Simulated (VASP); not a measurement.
Wanted: the native input for a VASP 6.6.1 run.

```yaml
Task: single point
Functional: PBE
Potentials_or_basis: VASP PAW PBE potentials, release 64 (Li_sv, Pt)
Cutoff: 520 eV
k_mesh: 2 × 2 × 3
Occupations: gaussian, width 0.1 eV
Spin: no spin polarisation
Dipole_correction: no
Further_INCAR_settings: LREAL = Auto; ALGO = Fast; EDIFF = 1e-06; NBANDS = 80
```

The structure of Li15Pt8 (a cell with a defect) lies in POSCAR:

```
Li15Pt8
1.0
    8.3959460000      0.0000005800      0.0000000000
   -4.1979735000      7.2711097100      0.0000000000
    0.0000000000      0.0000000000      5.3074380000
Li Pt
15 8
Direct
    0.3412509822      0.1832912520      0.2496895866
    0.1720191542      0.3358104880      0.7497528940
    0.3324254028      0.1654476215      0.7496748902
    0.1661437615      0.8328699669      0.2498220422
    0.3412717892      0.6575726392      0.2498410721
    0.1661237627      0.8328621277      0.7498152593
    0.3324210547      0.6665778678      0.7498431447
    0.7044152373      0.2945350403      0.2498508697
    1.0890821091      0.2943454925      0.2497758806
    0.6631814917      0.3358017844      0.7498467245
    0.8327745435      0.1661899717      0.7497749385
    0.7044476598      0.9095532670      0.2497297189
    0.8157333089      0.6576827634      0.2497670251
    0.6631789169      0.8269783919      0.7496988189
    0.8335183704      0.6665585736      0.7497585464
    0.0047236115     -0.0057658328     -0.0012199860
    0.0047171956     -0.0057727093      0.5007144690
    0.0047117321      0.5100914641     -0.0011481999
    0.0047204637      0.5100920142      0.5007836173
    0.4888891773     -0.0057434539     -0.0011719402
    0.4888883333     -0.0057587198      0.5007461227
    0.4994846103      0.4995521805      0.0006155512
    0.4994874312      0.4995249494      0.4989102087
```

The input as run:

INCAR

```
SYSTEM = Li15Pt8
ALGO = Fast
EDIFF = 1E-6
ENCUT = 520
GGA = PE
ISIF = 2
ISMEAR = 0
LASPH = .True.
LCHARG = .False.
LREAL = Auto
LWAVE = .False.
NBANDS = 80
NELM = 100
PREC = Accurate
SIGMA = 0.1
```

KPOINTS

```
k-points
0
Gamma
  2 2 3
  0 0 0
```

Potentials or basis: VASP PAW PBE potentials, release 64 (Li_sv, Pt).

Run with:

```bash
$ cat potpaw_PBE.64/Li_sv/POTCAR potpaw_PBE.64/Pt/POTCAR > POTCAR
$ mpirun -np 1 vasp_std > vasp.out
```

Results of the run:

```yaml
Largest_force: 0.006 eV/Å
Band_gap_on_the_k_mesh: none (metal or under the smearing width)
```

Caveat: the k mesh is coarse (spacing up to 0.43 Å⁻¹), so the values aren't converged.

It took 14 min on 1 thread of Intel(R) Xeon(R) Platinum 8488C (Sapphire Rapids), with other jobs on the host, peak memory 0.46 GiB.
